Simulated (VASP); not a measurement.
# Li2Pd (P6/mmm) in VASP: notebook

Runs on Li2Pd. Level: r2SCAN. Tasks: single point.

Everything below comes from runs of VASP 6.6.1. Logs are shortened: lines on timing, memory, paths and dates and some standing lists are left out, and cuts for length are marked.

### Step 1. The cell of the first run

The structure is hexagonal, space group P6/mmm (No. 191). Conventional cell: a = 4.222 Å, b = 4.222 Å, c = 2.724 Å, α = 90.00°, β = 90.00°, γ = 120.00°. Li (site symmetry -6m2) has 5 Li at 2.44 to 2.72 Å and 6 Pd at 2.79 Å within 3.2 Å. Pd (site symmetry 6/mmm) has 2 Pd at 2.72 Å and 12 Li at 2.79 Å within 3.6 Å.

### Step 2. Single point, r2SCAN

Input file POSCAR:

```
Li2Pd
1.0
    4.2220000000      0.0000000000      0.0000000000
   -2.1110000000      3.6563592548      0.0000000000
    0.0000000000      0.0000000000      2.7240000000
Li Pd
2 1
Direct
    0.3333333333      0.6666666667      0.5000000000
    0.6666666667      0.3333333333      0.5000000000
    0.0000000000      0.0000000000      0.0000000000
```

Input file INCAR.step1:

```
SYSTEM = Li2Pd
  PREC = Accurate
  ENCUT = 520
  ISMEAR = 0
  SIGMA = 0.1
  LREAL = .FALSE.
  LASPH = .TRUE.
  NELM = 60
  NBANDS = 15
  GGA = PE
  ALGO = Normal
  EDIFF = 1E-4
  LWAVE = .TRUE.
  LCHARG = .FALSE.
```

Input file INCAR.step2:

```
SYSTEM = Li2Pd
  PREC = Accurate
  ENCUT = 520
  EDIFF = 1E-7
  ISMEAR = 0
  SIGMA = 0.1
  LREAL = .FALSE.
  LASPH = .TRUE.
  NELM = 60
  ALGO = Normal
  ISIF = 2
  LWAVE = .FALSE.
  LCHARG = .FALSE.
  METAGGA = R2SCAN
  LMIXTAU = .TRUE.
  NBANDS = 15
  ISTART = 1
```

Input file KPOINTS:

```
regular mesh
0
G
  6 6 6
  0 0 0
```

Potentials or basis: VASP PAW PBE potentials, release 64 (Li_sv, Pd).

On the command line:

```sh
> cat potpaw_PBE.64/Li_sv/POTCAR potpaw_PBE.64/Pd/POTCAR > POTCAR
> cp INCAR.step1 INCAR
> mpirun -np 1 vasp_std > vasp.out
> cp INCAR.step2 INCAR
> mpirun -np 1 vasp_std > vasp.out
```

OUTCAR:

```text
SYSTEM = Li2Pd
   PREC = Accurate
   ENCUT = 520
   EDIFF = 1E-7
   ISMEAR = 0
   LREAL = .FALSE.
   LASPH = .TRUE.
   NELM = 60
   ISIF = 2
   METAGGA = R2SCAN
   ISTART = 1

 ion  position               nearest neighbor table
   1  0.333  0.667  0.500-   2 2.44   2 2.44   2 2.44   3 2.79   3 2.79   3 2.79   3 2.79   3 2.79
                             3 2.79
   2  0.667  0.333  0.500-   1 2.44   1 2.44   1 2.44   3 2.79   3 2.79   3 2.79   3 2.79   3 2.79
                             3 2.79
   3  0.000  0.000  0.000-   1 2.79   2 2.79   1 2.79   2 2.79   2 2.79   2 2.79   1 2.79   1 2.79
                             2 2.79   2 2.79   1 2.79   1 2.79

  LATTYP: Found a hexagonal cell.
 ALAT       =     4.2220000000
 C/A-ratio  =     0.6451918522

  Lattice vectors:

 A1 = (   4.2220000000,   0.0000000000,   0.0000000000)
 A2 = (  -2.1110000000,   3.6563592548,   0.0000000000)
 A3 = (   0.0000000000,   0.0000000000,   2.7240000000)

Analysis of symmetry for initial positions (statically):
=====================================================================
 Subroutine PRICEL returns:
 Original cell was already a primitive cell.

 Routine SETGRP: Setting up the symmetry group for a
 hexagonal supercell.

 Subroutine GETGRP returns: Found 24 space group operations
 (whereof 24 operations were pure point group operations)
 out of a pool of 24 trial point group operations.

The static configuration has the point symmetry D_6h.

Analysis of symmetry for dynamics (positions and initial velocities):
=====================================================================
 Subroutine PRICEL returns:
 Original cell was already a primitive cell.

 Routine SETGRP: Setting up the symmetry group for a
 hexagonal supercell.

 Subroutine GETGRP returns: Found 24 space group operations
 (whereof 24 operations were pure point group operations)
 out of a pool of 24 trial point group operations.

The dynamic configuration has the point symmetry D_6h.

 Subroutine INISYM returns: Found 24 space group operations
 (whereof 24 operations are pure point group operations),
 and found     1 'primitive' translations

----------------------------------------------------------------------------------------

                                     Primitive cell

  volume of cell :      42.0508

  direct lattice vectors                    reciprocal lattice vectors
     4.222000000  0.000000000  0.000000000     0.236854571  0.136748050  0.000000000
    -2.111000000  3.656359255  0.000000000     0.000000000  0.273496101  0.000000000
     0.000000000  0.000000000  2.724000000     0.000000000  0.000000000  0.367107195

  length of vectors
     4.222000000  4.222000000  2.724000000     0.273496101  0.273496101  0.367107195

  position of ions in fractional coordinates (direct lattice)
     0.333333333  0.666666667  0.500000000
     0.666666667  0.333333333  0.500000000
     0.000000000  0.000000000  0.000000000

  ion indices of the primitive-cell ions
   primitive index   ion index
                 1           1
                 2           2
                 3           3

----------------------------------------------------------------------------------------

 KPOINTS: regular mesh

Automatic generation of k-mesh.
 Grid dimensions read from file:
 generate k-points for:    6    6    6

 Generating k-lattice:

  Cartesian coordinates                     Fractional coordinates (reciprocal lattice)
     0.039475762  0.022791342  0.000000000     0.166666667  0.000000000  0.000000000
     0.000000000  0.045582683  0.000000000     0.000000000  0.166666667  0.000000000
     0.000000000  0.000000000  0.061184533     0.000000000  0.000000000  0.166666667

  Length of vectors
     0.045582683  0.045582683  0.061184533

  Shift w.r.t. Gamma in fractional coordinates (k-lattice)
     0.000000000  0.000000000  0.000000000

 Subroutine IBZKPT returns following result:
 ===========================================

 Found     28 irreducible k-points:

 Following reciprocal coordinates:
            Coordinates               Weight
  0.000000  0.000000  0.000000      1.000000
  0.166667 -0.000000  0.000000      6.000000
  0.333333 -0.000000  0.000000      6.000000
  0.500000 -0.000000  0.000000      3.000000
  0.166667  0.166667  0.000000      6.000000
  0.333333  0.166667  0.000000     12.000000
[... 16 lines left out ...]
  0.166667 -0.000000  0.500000      6.000000
  0.333333 -0.000000  0.500000      6.000000
 [... further k-points ...]
   k-points           NKPTS =     28   k-points in BZ     NKDIM =     28   number of bands    NBANDS=     15
   number of dos      NEDOS =    301   number of ions     NIONS =      3
   total plane-waves  NPLWV =  20480
   dimension x,y,z NGX =    32 NGY =   32 NGZ =   20
   dimension x,y,z NGXF=    64 NGYF=   64 NGZF=   40
   ions per type =               2   1
   NGX,Y,Z   is equivalent  to a cutoff of  12.60, 12.60, 12.21 a.u.
[... 74 lines left out ...]
      6       1.4064      2.00000
      7       3.3490      2.00000
      8       3.3490      2.00000
      9       8.8434      0.00000
     10       8.8435      0.00000
     11      10.5243      0.00000
     12      10.5246      0.00000
     13      14.3621      0.00000
     14      15.4983      0.00000
     15      16.7877      0.00000

 k-point     2 :       0.1667   -0.0000    0.0000
  band No.  band energies     occupation
      1     -43.0775      2.00000
      2     -42.9952      2.00000
      3      -0.7107      2.00000
      4       0.7826      2.00000
      5       1.4046      2.00000
      6       1.5621      2.00000
      7       3.3262      2.00000
      8       3.3444      2.00000
      9       6.9437      0.00000
     10       7.4909      0.00000
     11      11.5653      0.00000
     12      12.2928      0.00000
     13      15.0224      0.00000
     14      16.6101      0.00000
     15      17.2067      0.00000

 k-point     3 :       0.3333   -0.0000    0.0000
  band No.  band energies     occupation
      1     -43.0630      2.00000
      2     -43.0093      2.00000
      3      -0.2573      2.00000
      4       0.9623      2.00000
      5       1.5955      2.00000
      6       1.9470      2.00000
      7       3.2816      2.00000
      8       3.3352      2.00000
      9       4.5671      0.69463
     10       6.0429      0.00000
     11      11.9668      0.00000
     12      15.0575      0.00000
     13      16.5552      0.00000
     14      18.3847      0.00000
     15      19.5000      0.00000

 k-point     4 :       0.5000   -0.0000    0.0000
  band No.  band energies     occupation
      1     -43.0515      2.00000
      2     -43.0208      2.00000
      3      -0.0567      2.00000
      4       1.0406      2.00000
      5       2.2037      2.00000
      6       2.5964      2.00000
      7       2.7342      2.00000
      8       3.2597      2.00000
      9       3.3306      2.00000
     10       5.4227      0.00000
     11      12.0295      0.00000
     12      17.6061      0.00000
     13      18.0217      0.00000
     14      19.2467      0.00000
     15      19.2884      0.00000
[... 307 lines left out ...]
 k-point    22 :       0.0000    0.0000    0.5000
  band No.  band energies     occupation
      1     -43.0590      2.00000
      2     -42.9705      2.00000
      3       1.1022      2.00000
      4       1.1721      2.00000
      5       1.1721      2.00000
      6       2.2532      2.00000
      7       2.2532      2.00000
      8       5.3128      0.00000
      9       6.3189      0.00000
     10      11.8141      0.00000
     11      11.8146      0.00000
     12      12.6311      0.00000
     13      15.4584      0.00000
     14      15.4584      0.00000
     15      17.1676      0.00000

 k-point    23 :       0.1667   -0.0000    0.5000
  band No.  band energies     occupation
      1     -43.0538      2.00000
      2     -42.9758      2.00000
      3       1.0765      2.00000
      4       1.1212      2.00000
      5       1.4090      2.00000
      6       2.2012      2.00000
      7       2.3391      2.00000
      8       5.4764      0.00000
      9       6.2114      0.00000
     10      11.6785      0.00000
     11      11.8321      0.00000
     12      11.9261      0.00000
     13      13.9977      0.00000
     14      14.0155      0.00000
     15      16.3456      0.00000

 k-point    24 :       0.3333   -0.0000    0.5000
  band No.  band energies     occupation
      1     -43.0405      2.00000
      2     -42.9893      2.00000
      3       0.9043      2.00000
      4       1.0224      2.00000
      5       1.8238      2.00000
      6       2.5219      2.00000
      7       2.5513      2.00000
      8       5.7822      0.00000
      9       5.8006      0.00000
     10       9.4555      0.00000
     11      11.8623      0.00000
     12      12.1289      0.00000
     13      12.5621      0.00000
     14      13.8709      0.00000
     15      15.5867      0.00000

 [... further k-points ...]

------------------------ aborting loop because EDIFF is reached ----------------------------------------

  FORCE on cell =-STRESS in cart. coord.  units (eV):
  Direction    XX          YY          ZZ          XY          YZ          ZX
  --------------------------------------------------------------------------------------
  -------------------------------------------------------------------------------------
  Total       -0.2623195     -0.2623195     -0.6851612      0.0000000     -0.0000000      0.0000000
  in kB       -9.9946351     -9.9946351    -26.1053282      0.0000000     -0.0000000      0.0000000
  external PRESSURE =     -15.3648661 kB  Pullay stress =       0.0000000 kB

 VOLUME and BASIS-vectors are now :
 -----------------------------------------------------------------------------
  energy-cutoff  :      520.00
  volume of cell :       42.05
      direct lattice vectors                 reciprocal lattice vectors
     4.222000000  0.000000000  0.000000000     0.236854571  0.136748050  0.000000000
    -2.111000000  3.656359255  0.000000000     0.000000000  0.273496101  0.000000000
     0.000000000  0.000000000  2.724000000     0.000000000  0.000000000  0.367107195

 POSITION                                       TOTAL-FORCE (eV/Angst)
 -----------------------------------------------------------------------------------
     -0.00000      2.43757      1.36200         0.000000     -0.000000      0.000000
      2.11100      1.21879      1.36200        -0.000000      0.000000      0.000000
      0.00000      0.00000      0.00000         0.000000      0.000000      0.000000
 -----------------------------------------------------------------------------------
    total drift:                                0.000000     -0.000000     -0.000000

  FREE ENERGIE OF THE ION-ELECTRON SYSTEM (eV)
  ---------------------------------------------------
  free  energy   TOTEN  =       -28.8466933362 eV

  energy  without entropy=      -28.8393011569  energy(sigma->0) =      -28.84299725
```

Wall time 51 s (1 thread of Intel Xeon Platinum 8259CL at 2.50GHz (Skylake/Cascade Lake), shared host); peak memory 0.17 GiB.

What came out:

```
Free energy            : -28.8467 eV
Band gap on the k mesh : zero (bands 8 and 9 overlap by 2.70 eV)
```

Caveat: the k points lie up to 0.38 Å⁻¹ apart, too coarse for converged energies and pressures of a metal; the cutoff is under 1.25 times the usual one of these potentials, so pressure, stress and relaxed cells hold a basis-set (Pulay) error; the PAW data sets were made with another functional, which shifts forces and pressure a little.

### Step 3. Single point, r2SCAN (12.98 Å³/atom)

This run uses another cell than the first one, of 12.98 Å³/atom.

Input file POSCAR:

```
Li2Pd
1.0
    4.1216067513      0.0000000000      0.0000000000
   -2.0608033757      3.5694161511      0.0000000000
    0.0000000000      0.0000000000      2.6473604759
Li Pd
2 1
Direct
    0.3333333333      0.6666666667      0.5000000000
    0.6666666667      0.3333333333      0.5000000000
    0.0000000000      0.0000000000      0.0000000000
```

Input file INCAR.step1:

```
SYSTEM = Li2Pd
ALGO = Normal ; EDIFF = 1E-4
ENCUT = 520 ; GGA = PE
ISMEAR = 0 ; LASPH = .TRUE.
LCHARG = .FALSE. ; LREAL = .FALSE.
LWAVE = .TRUE. ; NBANDS = 15
NELM = 100 ; PREC = Accurate
SIGMA = 0.1
```

Input file INCAR.step2:

```
SYSTEM = Li2Pd
ALGO = Normal ; EDIFF = 1E-6
ENCUT = 520 ; ISIF = 2
ISMEAR = 0 ; ISTART = 1
LASPH = .TRUE. ; LCHARG = .TRUE.
LELF = .TRUE. ; LMIXTAU = .TRUE.
LREAL = .FALSE. ; LVHAR = .TRUE.
LWAVE = .FALSE. ; METAGGA = R2SCAN
NBANDS = 15 ; NELM = 100
PREC = Accurate ; SIGMA = 0.1
```

Input file KPOINTS:

```
k-points
0
G
  12 12 16
  0 0 0
```

Potentials or basis: VASP PAW PBE potentials, release 64 (Li_sv, Pd).

On the command line:

```sh
> cat potpaw_PBE.64/Li_sv/POTCAR potpaw_PBE.64/Pd/POTCAR > POTCAR
> cp INCAR.step1 INCAR
> mpirun -np 1 vasp_std > vasp.out
> cp INCAR.step2 INCAR
> mpirun -np 1 vasp_std > vasp.out
```

It took 3.7 min on 1 thread of Intel Xeon Platinum 8259CL at 2.50GHz (Skylake/Cascade Lake), shared host; peak memory 0.24 GiB.

It converged, with:

* Free energy: -28.7702 eV
* Band gap on the k mesh: zero (bands 8 and 9 overlap by 2.80 eV)

Levels at points of the mesh, in eV from the Fermi level:
```csv
k point,band 4,band 5,band 6,band 7,band 8,band 9,band 10,band 11,band 12,band 13
"(0.00, 0.00, 0.00)",-4.25,-3.46,-3.46,-1.27,-1.27,4.40,4.40,6.25,6.25,10.36
"(0.50, 0.00, 0.00)",-3.85,-2.56,-2.12,-1.89,-1.37,-1.30,0.77,8.03,13.49,13.94
"(0.00, 0.00, 0.50)",-3.76,-3.74,-2.50,-2.50,0.89,1.98,7.46,7.46,8.31,11.49
"(0.50, 0.00, 0.50)",-3.98,-3.00,-2.08,-1.32,0.59,1.41,4.30,7.77,7.92,8.05
```

Caveat: the cutoff is under 1.25 times the usual one of these potentials, so pressure, stress and relaxed cells hold a basis-set (Pulay) error; the PAW data sets were made with another functional, which shifts forces and pressure a little.

### Step 4. Single point, r2SCAN (13.40 Å³/atom)

This run uses another cell than the first one, of 13.40 Å³/atom.

Input file POSCAR:

```
Li2Pd
1.0
    4.1745925698      0.0000000000      0.0000000000
   -2.0872962849      3.6153032159      0.0000000000
    0.0000000000      0.0000000000      2.6629430292
Li Pd
2 1
Direct
    0.3333333333      0.6666666667      0.5000000000
    0.6666666667      0.3333333333      0.5000000000
    0.0000000000      0.0000000000      0.0000000000
```

Input file INCAR.step1:

```
ALGO     = Normal         # electronic algorithm
EDIFF    = 1E-4           # SCF threshold, eV
ENCUT    = 520            # plane-wave cutoff, eV
GGA      = PE             # functional
ISMEAR   = 0              # smearing method
LASPH    = True           # aspherical terms in the spheres
LCHARG   = False          # write CHGCAR
LREAL    = False          # projectors in reciprocal space
LWAVE    = True           # write WAVECAR
NBANDS   = 15             # bands
NELM     = 80             # most SCF steps
PREC     = Accurate       # precision mode
SIGMA    = 0.1            # smearing width, eV
```

Input file INCAR.step2:

```
ALGO     = Normal         # electronic algorithm
EDIFF    = 1E-7           # SCF threshold, eV
ENCUT    = 520            # plane-wave cutoff, eV
ISIF     = 2              # what is computed and relaxed
ISMEAR   = 0              # smearing method
ISTART   = 1            
LASPH    = True           # aspherical terms in the spheres
LCHARG   = True           # write CHGCAR
LELF     = True           # ELF
LMIXTAU  = True         
LREAL    = False          # projectors in reciprocal space
LVHAR    = True         
LWAVE    = False          # write WAVECAR
METAGGA  = R2SCAN         # meta-GGA
NBANDS   = 15             # bands
NELM     = 80             # most SCF steps
PREC     = Accurate       # precision mode
SIGMA    = 0.1            # smearing width, eV
```

Input file KPOINTS:

```
k-points
0
Gamma
  12 12 16
```

On the command line:

```sh
> cat potpaw_PBE.64/Li_sv/POTCAR potpaw_PBE.64/Pd/POTCAR > POTCAR
> cp INCAR.step1 INCAR
> mpirun -np 1 vasp_std > vasp.out
> cp INCAR.step2 INCAR
> mpirun -np 1 vasp_std > vasp.out
```

Run time: 4.4 min. Hardware: 1 thread of Intel Xeon Platinum 8259CL at 2.50GHz (Skylake/Cascade Lake), shared host; peak memory 0.23 GiB.

It converged, with:

```
Free energy            : -28.7927 eV
Band gap on the k mesh : zero (bands 8 and 9 overlap by 2.79 eV)
```

Levels at points of the mesh, in eV from the Fermi level:
```csv
k point,band 5,band 6,band 7,band 8,band 9,band 10,band 11,band 12
"(0.00, 0.00, 0.00)",-3.34,-3.34,-1.22,-1.22,4.29,4.29,6.10,6.10
"(0.50, 0.00, 0.00)",-2.48,-2.08,-1.87,-1.31,-1.24,0.78,7.75,13.21
"(0.00, 0.00, 0.50)",-3.58,-2.40,-2.40,0.90,1.95,7.42,7.42,8.19
"(0.50, 0.00, 0.50)",-2.87,-2.01,-1.28,0.66,1.45,4.22,7.66,7.71
```

Caveat: the cutoff is under 1.25 times the usual one of these potentials, so pressure, stress and relaxed cells hold a basis-set (Pulay) error; the PAW data sets were made with another functional, which shifts forces and pressure a little.

### Step 5. Single point, r2SCAN (14.64 Å³/atom)

This run uses another cell than the first one, of 14.64 Å³/atom.

Input file POSCAR:

```
Li2Pd
1.0
    4.3292881725      0.0000000000      0.0000000000
   -2.1646440862      3.7492735377      0.0000000000
    0.0000000000      0.0000000000      2.7057720605
Li Pd
2 1
Direct
    0.3333333333      0.6666666667      0.5000000000
    0.6666666667      0.3333333333      0.5000000000
    0.0000000000      0.0000000000      0.0000000000
```

Input file INCAR.step1:

```
PREC = Accurate
ENCUT = 520
ISMEAR = 0
SIGMA = 0.1
LREAL = F
LASPH = T
NELM = 60
NBANDS = 15
GGA = PE
ALGO = Normal
EDIFF = 1E-4
LWAVE = T
LCHARG = F
```

Input file INCAR.step2:

```
PREC = Accurate
ENCUT = 520
EDIFF = 1E-6
ISMEAR = 0
SIGMA = 0.1
LREAL = F
LASPH = T
NELM = 60
ALGO = Normal
ISIF = 2
LWAVE = F
LCHARG = F
METAGGA = R2SCAN
LMIXTAU = T
NBANDS = 15
ISTART = 1
```

Input file KPOINTS:

```
Automatic mesh
0
Gamma
  12 12 16
```

On the command line:

```sh
> cat potpaw_PBE.64/Li_sv/POTCAR potpaw_PBE.64/Pd/POTCAR > POTCAR
> cp INCAR.step1 INCAR
> mpirun -np 1 vasp_std > vasp.out
> cp INCAR.step2 INCAR
> mpirun -np 1 vasp_std > vasp.out
```

Run time: 4.4 min. Hardware: 1 thread of Intel Xeon Platinum 8259CL at 2.50GHz (Skylake/Cascade Lake), shared host; peak memory 0.24 GiB.

It converged, with:

```
Free energy            : -28.7773 eV
Band gap on the k mesh : zero (bands 8 and 9 overlap by 2.77 eV)
```

Levels at points of the mesh, in eV from the Fermi level:
```csv
k point,band 5,band 6,band 7,band 8,band 9,band 10,band 11,band 12
"(0.00, 0.00, 0.00)",-3.03,-3.03,-1.09,-1.09,4.01,4.01,5.65,5.65
"(0.50, 0.00, 0.00)",-2.29,-1.97,-1.83,-1.15,-1.10,0.78,6.97,12.42
"(0.00, 0.00, 0.50)",-3.18,-2.16,-2.16,0.92,1.86,7.24,7.24,7.81
"(0.50, 0.00, 0.50)",-2.55,-1.85,-1.19,0.83,1.55,4.00,7.14,7.35
```

Caveat: the cutoff is under 1.25 times the usual one of these potentials, so pressure, stress and relaxed cells hold a basis-set (Pulay) error; the PAW data sets were made with another functional, which shifts forces and pressure a little.

### Step 6. The runs side by side

```tsv
cell	k mesh	gap on the mesh (eV)
a = 4.222, b = 4.222, c = 2.724 Å, angles 90.0, 90.0, 120.0°, 3 atoms	6 × 6 × 6	none
a = 4.122, b = 4.122, c = 2.647 Å, angles 90.0, 90.0, 120.0°, 3 atoms	12 × 12 × 16	none
a = 4.175, b = 4.175, c = 2.663 Å, angles 90.0, 90.0, 120.0°, 3 atoms	12 × 12 × 16	none
a = 4.329, b = 4.329, c = 2.706 Å, angles 90.0, 90.0, 120.0°, 3 atoms	12 × 12 × 16	none
```

Alike in all rows: task single point; level r2SCAN; potentials or basis VASP PAW PBE potentials, release 64 (Li_sv, Pd); no spin polarisation; cutoff (eV) 520; smearing gaussian 0.1 eV.

Caveats: some runs use coarse meshes; the cutoff is under 1.25 times the usual one of these potentials, so pressure, stress and relaxed cells hold a basis-set (Pulay) error; the PAW data sets were made with another functional, which shifts forces and pressure a little.

Total energies depend on the potentials used, so only differences within one code and one set of settings carry meaning.
